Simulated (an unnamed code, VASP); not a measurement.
**Cross-check of Al36Ga11N48 (V_Ga) between VASP and the unnamed code**

One calculation is typed for both programs; each brings its own data sets. How far apart do they land? The cell is taken from a series of runs on this material, whose earlier steps may have relaxed, scaled, displaced or heated it; both programs get it as it stands.

Method: plane waves, with VASP 6.6.1 beside it; PBEsol, in the unnamed code.

### Step 1. The starting structure

The cell holds 95 atoms: 36 Al, 11 Ga and 48 N. Its edges and angles: a = 10.087 Å, b = 9.390 Å, c = 10.836 Å, α = 90.0°, β = 90.0°, γ = 90.0°. It derives from Al3GaN4 (Al3GaN4 (Pm)). Nearest the centre at fractional (0.750, 0.667, 0.333): N82 at 2.12 Å, N90 at 2.13 Å, N91 at 2.16 Å, N88 at 2.17 Å, N64 at 3.07 Å, Al32 at 3.12 Å, Al33 at 3.12 Å, Al26 at 3.13 Å. The cell carries charge +1.

### Step 2. The unnamed code: single point, PBEsol

The unnamed code runs on its default PAW (the set named soft_2) files.

A single point takes one fixed geometry, so differences don't come from the geometry; what else differs is listed under the comparison.

File input.yaml:

```yaml
crystal:
  checkpoint: "../qp1_M2.relax.run"
  host: checkpoint
total_charge: 1
basis:
  ecutwfc: 420
  xc_grid: 2
hamiltonian:
  xc: pbesol
kpoints:
  mp_grid: { grid: [2, 2, 2], shift: [0.5, 0.5, 0.5] }
magnetization:
  spin_polarized: true
  initial_magnetization: 2
  spin_locking: { lock_magnetization: hard }
scf:
  occupations: { method: fermi_dirac, width: 0.01 }
  max_iter: 100
output:
  forces: true
  eigenvalues: true
  charged_corrections:
    epsilon: [4.99, 4.79, 4.8]
    static_epsilon: [9.98, 8.63, 8.67]
    defect_position: [0.74971, 0.666667, 0.333101]
  eigenstates: { localisation: true }
  populations: true
  efg: {}
checkpoint:
  read: "../qp1_M2.relax.run"
  write: "../qp1_M2.point.run"
  compress: false
  write_wavefunctions: false
  write_every: 100000
```

Started as:

```console
$ dft run input.yaml --threads 4 --pin off --max-ram 14131MiB --backend cpu --events-out ev --progress --plain --runs-dir out
```

Numbers of over 12 decimals in the logs are rounded to 6 here.

The program printed:

```text
crystal.checkpoint: the structure is that of <dir>, a `relax` run, at its step 6: its result, under pbesol at a charge of 1 e; 95 atoms read, 0 with a starting moment; crystal.structure_sha256 for this input is
Engine: dft, aarch64-unknown-linux-gnu
Pseudopotentials: kind: paw
Pseudopotential: Al, paw, valence charge 3, recommended cutoff 420 eV (normal), Al.paw
Pseudopotential: Ga, paw, valence charge 13, recommended cutoff 420 eV (normal), Ga.paw
Pseudopotential: N, paw, valence charge 5, recommended cutoff 420 eV (normal), N.paw
Functional definition: PBEsol
  exchange = pbesol_x
  correlation = pbesol_c
Crystal: 95 atoms, lattice volume = 1026.364 Å³
Basis set: ecut = 420 eV, 20007 PW (Γ), exchange–correlation on 144×128×150 points (8 copies of the dense FFT grid, shifted against one another)
Bands: 341, of which v1, the nominal top of the filled ones, is band 245 counted from 1 (244 counted from 0)
Symmetry: 1 space group operations
Space group: P1 (ITA 1), of the structure as read, at distance tolerance 1.0e-4 Å
Magnetic group: BNS 1.1 (UNI 1), of the structure as read, at distance tolerance 1.0e-4 Å
k-points: 4 of 8 (time reversal used)
Non-local potential: Al, projectors of the file, l = 0: 2, l = 1: 2, l = 2: 1
Non-local potential: Ga, projectors of the file, l = 0: 2, l = 1: 2, l = 2: 3, l = 3: 1
Non-local potential: N, projectors of the file, l = 0: 2, l = 1: 2, l = 2: 1
PAW form: soft (Blöchl's): semilocal exchange-correlation on the pseudo side does not see the compensation charge
PAW frozen core: Al, regenerated for the run's functional, and the local potential with it (the file was generated under x = pbe(κ = 0.804, μ = 0.219515), c = pbe(β = 0.066725))
PAW frozen core: Ga, regenerated for the run's functional, and the local potential with it (the file was generated under x = pbe(κ = 0.804, μ = 0.219515), c = pbe(β = 0.066725))
PAW frozen core: N, regenerated for the run's functional, and the local potential with it (the file was generated under x = pbe(κ = 0.804, μ = 0.219515), c = pbe(β = 0.066725))
PAW one-centre angular grid: Al, 110 points (default); XC on 64 Gauss nodes
PAW one-centre angular grid: Ga, 590 points (default); XC on 64 Gauss nodes
PAW one-centre angular grid: N, 110 points (default); XC on 64 Gauss nodes
Initial density: read from a saved state, or passed on in memory by an earlier SCF of this step, an earlier step, the calling program or the single point that the run made first
Stability of the state it starts from, as read at its close in the collinear treatment: not read negative (Ritz values of 1 − χ₀K, real part plus size of imaginary part, from 0.98 to 1.1, by its mixing steps under no symmetry); read among states of the locked total moment alone; its run was given moments
Starting moments: Σ|m| = 2 μB on 95 of 95 sites; this step starts from the density that it was given
Initial wavefunctions: pseudopotential atomic-orbital guess — the wavefunctions supplied were not used: k-point sampling differs
Functional: x = pbesol(κ = 0.804, μ = 0.123457), c = pbesol(β = 0.046)
iter 1 solved again at ethr=7.18e-7 eV; its pass at ethr=3.10e-3 eV (dr2=3.52e-3 eV) is discarded
SCF iter   1: F=—  HF=-78344.762575 eV  |F-HF|=—  |Δ(HF+E_count)|=         —  Δρ=3.85e-4 (↑2.32e-4 ↓3.85e-4)  dr2=3.24e-3  dr2_m=4.01e-4  M=2.000 μB ∫|m|=3.675 μB  β_m=0.30  ethr=7.18e-7  ⟨swp⟩=7.5  Hψ=20521  notcnv=0
preconditioner: auto → Resta (q_TF=auto, 2.412 Å⁻¹)  ε∞=4.2  [insulator: Δε(μ)=0.284 eV  Ē_g=14.401 eV  σ=0.010 eV  W_gap=1.00  n_scr=248 (ndim 8)  ℏωp=25.7 eV  f_vac=0.002  D(μ)=0.00/eV (n_scr^D=0)  ε∞_Penn≈4.2]
spin=Collinear: Resta preconditioning applied to the charge; magnetization (m = ρ↑ − ρ↓) channel mixes plain (no charge-response kernel on spin).
SCF iter   2: F=—  HF=-78344.762224 eV  |F-HF|=—  |Δ(HF+E_count)|=   3.52e-4  Δρ=2.43e-4 (↑1.56e-4 ↓2.43e-4)  dr2=6.97e-4  dr2_m=2.23e-4  M=2.000 μB ∫|m|=3.675 μB  β_m=0.43  ethr=6.62e-7  ⟨swp⟩=1.0  Hψ=2780  notcnv=0
SCF iter   3: F=—  HF=-78344.762238 eV  |F-HF|=—  |Δ(HF+E_count)|=   1.41e-5  Δρ=1.06e-4 (↑9.60e-5 ↓1.06e-4)  dr2=1.37e-4  dr2_m=6.36e-5  M=2.000 μB ∫|m|=3.677 μB  β_m=0.58  ethr=1.42e-7  ⟨swp⟩=1.9  Hψ=3661  notcnv=0
SCF iter   4: F=—  HF=-78344.762282 eV  |F-HF|=—  |Δ(HF+E_count)|=   4.47e-5  Δρ=4.05e-5 (↑2.53e-5 ↓4.05e-5)  dr2=3.78e-5  dr2_m=5.06e-6  M=2.000 μB ∫|m|=3.680 μB  β_m=0.54  ethr=2.80e-8  ⟨swp⟩=2.0  Hψ=4595  notcnv=0
SCF iter   5: F=—  HF=-78344.762411 eV  |F-HF|=—  |Δ(HF+E_count)|=   1.28e-4  Δρ=1.50e-5 (↑1.50e-5 ↓1.42e-5)  dr2=4.10e-6  dr2_m=8.90e-7  M=2.000 μB ∫|m|=3.680 μB  β_m=0.75  ethr=7.71e-9  ⟨swp⟩=2.0  Hψ=3964  notcnv=0
[...]
k-point 3 ↓: bands = [... 241 lower, 7.0539, 7.1950, 7.2560, 7.5714, 8.0329, 8.0774, 11.7836, 12.3749, ... 92 higher]
--- Löwdin populations: 95 sites ---
  site symbol       q [e]    m [muB]
     0     Al      1.9057    -0.0000
     1     Al      1.9033    -0.0003
     2     Al      1.9107    -0.0004
     3     Ga     12.2722    -0.0002
     4      N      5.9265     0.0199
     5      N      5.9996     0.0017
     6      N      5.8617     0.0040
     7      N      5.9322     0.0044
     8     Al      1.9058    -0.0001
     9     Al      1.9038    -0.0001
    10     Al      1.9115    -0.0017
    11     Ga     12.2718    -0.0002
    12      N      5.9298     0.0038
    13      N      5.9989     0.0012
    14      N      5.8624     0.0019
    15      N      5.9319     0.0031
    16     Al      1.9075    -0.0002
    17     Al      1.9057     0.0094
    18     Al      1.9113    -0.0004
    19     Ga     12.2719    -0.0008
    20      N      5.9263    -0.0022
    21      N      5.9989     0.0167
    22      N      5.8447     0.0686
    23      N      5.9320     0.0001
[...]
87     Al      1.9080    -0.0135
    88     Al      1.9046     0.0000
    89     Al      1.9115    -0.0002
    90     Ga     12.2684    -0.0024
    91      N      5.9291     0.0015
    92      N      6.0036     0.0034
    93      N      5.8414     0.0687
    94      N      5.9335     0.0052
  spilling = 0.005563 (of n_electrons = 490.000000)
```

Elapsed: 4.9 min, on 4 threads of Arm Neoverse V2, shared host; peak memory 6.6 GiB.

### Step 3. VASP: single point, PBEsol

The same cell, functional, mesh and smearing now go to VASP, with its own data sets.

Lines of VASP's logs that name or quote its potential files are left out.

File INCAR:

```
SYSTEM = Al36Ga11N48
PREC = Accurate
ENCUT = 520
EDIFF = 1E-06
NELM = 200
ISMEAR = -1
SIGMA = 0.01
LREAL = Auto
ALGO = Normal
GGA = PS
NELECT = 490
NBANDS = 312
ISPIN = 2
MAGMOM = 0 0 0 0 0 -0 0 0 0 0 -0 0 0 -0 -0 0 -0 0 0 -0 0 0 0 0 -0 -0 0 0 0 -0 -0 -0 -0 -0 0 0 0 0 0 0 0 0 0 0 -0 0 0 0.01 0 0 0 0 0 0 0 -0 0.01 0.05 0 0 -0 0 0 0.02 0.01 0.05 0.04 0 0.01 0 0 -0 0 0 0 0 0 0 0.05 0 0 -0.43 0 0 0 0.05 -0.03 0.49 0 0.48 0.49 0 0 0.05 0
LORBIT = 11
LWAVE = .FALSE.
LCHARG = .FALSE.
ISIF = 2
ISYM = 0
NUPDOWN = 2
LASPH = .TRUE.
GGA_COMPAT = .FALSE.
KPAR = 4
```

File POSCAR:

```
Al36Ga11N48
1.0
   10.0869203595      0.0000000000      0.0002527838
    0.0000000000      9.3901567821      0.0000000000
   -0.0064481587      0.0000000000     10.8360190400
Al Ga N
36 11 48
Direct
    0.2495652702      0.1663934284      0.0824937946
    0.0015021734      0.1663294455      0.4166158470
    0.0013578784      0.9998290061      0.1647873867
[... 4 atom lines left out ...]
    0.0036108098      0.4998236024      0.4165355521
    0.0013418131      0.3329058953      0.1647187931
[... 4 atom lines left out ...]
    0.0042358601      0.8333638242      0.4169291673
    0.0039481650      0.6662982645      0.1643858486
[... 2 atom lines left out ...]
    0.0010281741      0.6665736239      0.6656026491
[... 2 atom lines left out ...]
    0.4993319562      0.0003815597      0.1648153547
[... 3 atom lines left out ...]
    0.7478574577      0.4963606146      0.0823440297
    0.5000175228      0.4963973900      0.4188957223
    0.4992875792      0.3324968758      0.1648872923
    0.7469852279      0.5016284722      0.5866368072
[... 2 atom lines left out ...]
    0.7477617480      0.8367608198      0.0827745799
    0.5006782013      0.8365384618      0.4189168472
    0.5006389177      0.6664268355      0.1620384637
    0.7474425034      0.8323189297      0.5870270628
[... 1 atom line left out ...]
    0.4990830071      0.6665357514      0.6661875654
[... 6 atom lines left out ...]
    0.7470704308      0.9996020298      0.3287574934
[... 1 atom line left out ...]
    0.7469488628      0.3331413818      0.3290629381
[... 2 atom lines left out ...]
    0.0567346907      0.0001236144      0.3319193767
[... 7 atom lines left out ...]
    0.0561707400      0.3326716963      0.3319709830
    0.0625351466      0.4988726082      0.0827071227
    0.3111760632      0.4989528844      0.4196799156
[... 2 atom lines left out ...]
    0.0617111955      0.5001924369      0.5831926508
[... 2 atom lines left out ...]
    0.0545487333      0.6665413316      0.3322262534
    0.0626209114      0.8337792512      0.0827874404
    0.3118237507      0.8335942324      0.4197436969
    0.3108492980      0.6663616316      0.1619200432
[... 1 atom line left out ...]
    0.0622300520      0.8328064934      0.5834445996
[... 2 atom lines left out ...]
    0.5549609537      0.0004386711      0.3320881275
[... 2 atom lines left out ...]
    0.8120173901      0.0006553941      0.1618570193
[... 3 atom lines left out ...]
    0.8116919258      0.0002154896      0.6633281080
    0.5548358914      0.3323849219      0.3322764858
    0.5604469724      0.4988600783      0.0826793887
    0.8173257768      0.4824426599      0.4278128492
    0.8119499267      0.3323295420      0.1620023698
[... 1 atom line left out ...]
    0.5598181875      0.4997125566      0.5841860588
    0.8126764665      0.4993176631      0.9190476981
    0.8116510822      0.3331556585      0.6623742667
    0.5342230170      0.6662218213      0.3331655057
    0.5604229758      0.8339350732      0.0826891796
    0.8185549694      0.8512405844      0.4285921704
    0.8181595867      0.6663745161      0.1438428469
[... 1 atom line left out ...]
    0.5602113482      0.8333079701      0.5842974903
    0.8128849279      0.8332181325      0.9196248058
    0.8115756534      0.6666645671      0.6635840135
```

File KPOINTS:

```
Points of the shifted mesh
8
Reciprocal
 0.2500000000  0.2500000000  0.2500000000 1
 0.2500000000  0.2500000000  0.7500000000 1
 0.2500000000  0.7500000000  0.2500000000 1
 0.2500000000  0.7500000000  0.7500000000 1
 0.7500000000  0.2500000000  0.2500000000 1
 0.7500000000  0.2500000000  0.7500000000 1
 0.7500000000  0.7500000000  0.2500000000 1
 0.7500000000  0.7500000000  0.7500000000 1
```

Potentials, in the order of the species: Al, Ga_d and N (PBE family, release 64).

Started as:

```console
$ mpirun -np 8 vasp_std
```

The program printed:

```text
[banner, memory and clock lines left out]
running    8 mpi-ranks, on    1 nodes
[...]
|                                                                             |
|           W    W    AA    RRRRR   N    N  II  N    N   GGGG   !!!           |
|           W    W   A  A   R    R  NN   N  II  NN   N  G    G  !!!           |
|           W    W  A    A  R    R  N N  N  II  N N  N  G       !!!           |
|           W WW W  AAAAAA  RRRRR   N  N N  II  N  N N  G  GGG   !            |
|           WW  WW  A    A  R   R   N   NN  II  N   NN  G    G                |
|           W    W  A    A  R    R  N    N  II  N    N   GGGG   !!!           |
|                                                                             |
|     For optimal performance we recommend to set                             |
|       NCORE = 2 up to number-of-cores-per-socket                            |
|     NCORE specifies how many cores store one orbital (NPAR=cpu/NCORE).      |
|     This setting can greatly improve the performance of VASP for DFT.       |
[...]
DAV:   5    -0.813183624907E+03   -0.10060E+02   -0.99886E+01 15056   0.223E+01BRMIX: very serious problems
 the old and the new charge density differ
 old charge density:   491.00000 new  490.00000
BRMIX: very serious problems
 the old and the new charge density differ
 old charge density:   491.00000 new  490.00000
BRMIX: very serious problems
 the old and the new charge density differ
 old charge density:   491.00000 new  490.00000
BRMIX: very serious problems
 the old and the new charge density differ
 old charge density:   491.00000 new  490.00000
    0.548E+01
DAV:   6    -0.715454246713E+03    0.97729E+02   -0.36653E+02 17872   0.580E+01    0.199E+01
DAV:   7    -0.716878984380E+03   -0.14247E+01   -0.42382E+01 11872   0.156E+01    0.150E+01
DAV:   8    -0.715855310195E+03    0.10237E+01   -0.16191E+01 13552   0.110E+01    0.105E+01
DAV:   9    -0.715362816390E+03    0.49249E+00   -0.36494E+00 13344   0.638E+00    0.342E+00
[...]
DAV:  19    -0.715389641676E+03   -0.61673E-05   -0.71835E-05 13728   0.363E-02    0.107E-02
DAV:  20    -0.715389643651E+03   -0.19756E-05   -0.18006E-05 13240   0.270E-02    0.559E-03
DAV:  21    -0.715389644350E+03   -0.69870E-06   -0.78479E-06  9248   0.177E-02
   1 F= -.71538964E+03 E0= -.71538964E+03  d E =-.104286E-06  mag=     2.0000
```

From OUTCAR (step 3):

```text
  FREE ENERGIE OF THE ION-ELECTRON SYSTEM (eV)
  ---------------------------------------------------
  free  energy   TOTEN  =      -715.3896443501 eV

  energy  without entropy=     -715.3896442458  energy(sigma->0) =     -715.38964430

 magnetization (x)
# of ion       s       p       d       tot
------------------------------------------
    1       -0.000   0.000   0.000   0.000
    2       -0.000   0.000   0.000   0.000
    3       -0.000  -0.000   0.000  -0.000
    4        0.000   0.000   0.000   0.000
    5       -0.000  -0.000   0.000  -0.000
    6       -0.000  -0.000   0.000  -0.000
    7       -0.000   0.001   0.000   0.001
    8        0.002   0.003   0.000   0.004
    9        0.000  -0.000   0.000  -0.000
   10       -0.000   0.000   0.000   0.000
   11       -0.000  -0.000   0.000  -0.000
   12        0.000   0.000   0.000   0.000
   13       -0.000   0.001   0.000   0.001
[...]
--------------------------------------------------
tot          0.028   1.299   0.012   1.339
```

The cell is charged against a uniform background.

The run ends at a pressure of -0.90 GPa, with forces up to 0.056 eV/Å.

### Step 4. Side by side

Known differences besides the potentials themselves: VASP starts from the moments at which the unnamed code ended; the cutoff is 420 eV in the unnamed code and 520 eV in VASP (PREC = Accurate, projectors in real space); the unnamed code makes its cores anew for this functional, VASP keeps those of its PBE data sets; site moments are counted in spheres of each program's own size. Total energies have different zeros and are not compared.

Compared:

```tsv
quantity	unnamed code	VASP	difference
total moment, fixed by the input (μB)	2.00	2.00	0.00
moment on N91 (μB)	0.49	0.47	+0.02
moment on N88 (μB)	0.49	0.46	+0.02
moment on N90 (μB)	0.48	0.46	+0.02
moment on N82 (μB)	-0.42	-0.41	-0.02
moment on N94 (μB)	0.05	0.05	0.00
```

The largest component of a force difference here is 13 meV/Å. The cell carries a charge of +1 e against a uniform background, so its pressure also hangs on how the neutralising background is counted, and in a defect's cell a gap may be the spacing between its levels.

### Step 5. Outcome

```yaml
difference_in_moment_on_n88_single_point_pbesol: 0.024 μB
```

In words: The difference in moment on N88 is 0.024 μB (single point, PBEsol). Such differences can come from data sets, numerical settings and the points named under the comparisons, not from the functional's error against experiment.

[Lines on the potential files, build, host, timing and source positions are cut from VASP's logs without a mark.]

[Logs are printed without paths, hosts, clocks, repeated set-up lines and the standing remarks that a program may print on its own settings, such as how far it seeks lower states.]

[Hosts, paths, dates, database ids (printed as entryN), source tags and the programs' standing remarks are cut or masked in the printed files.]

[VASP runs that did not converge can be left out without a line of their own.]
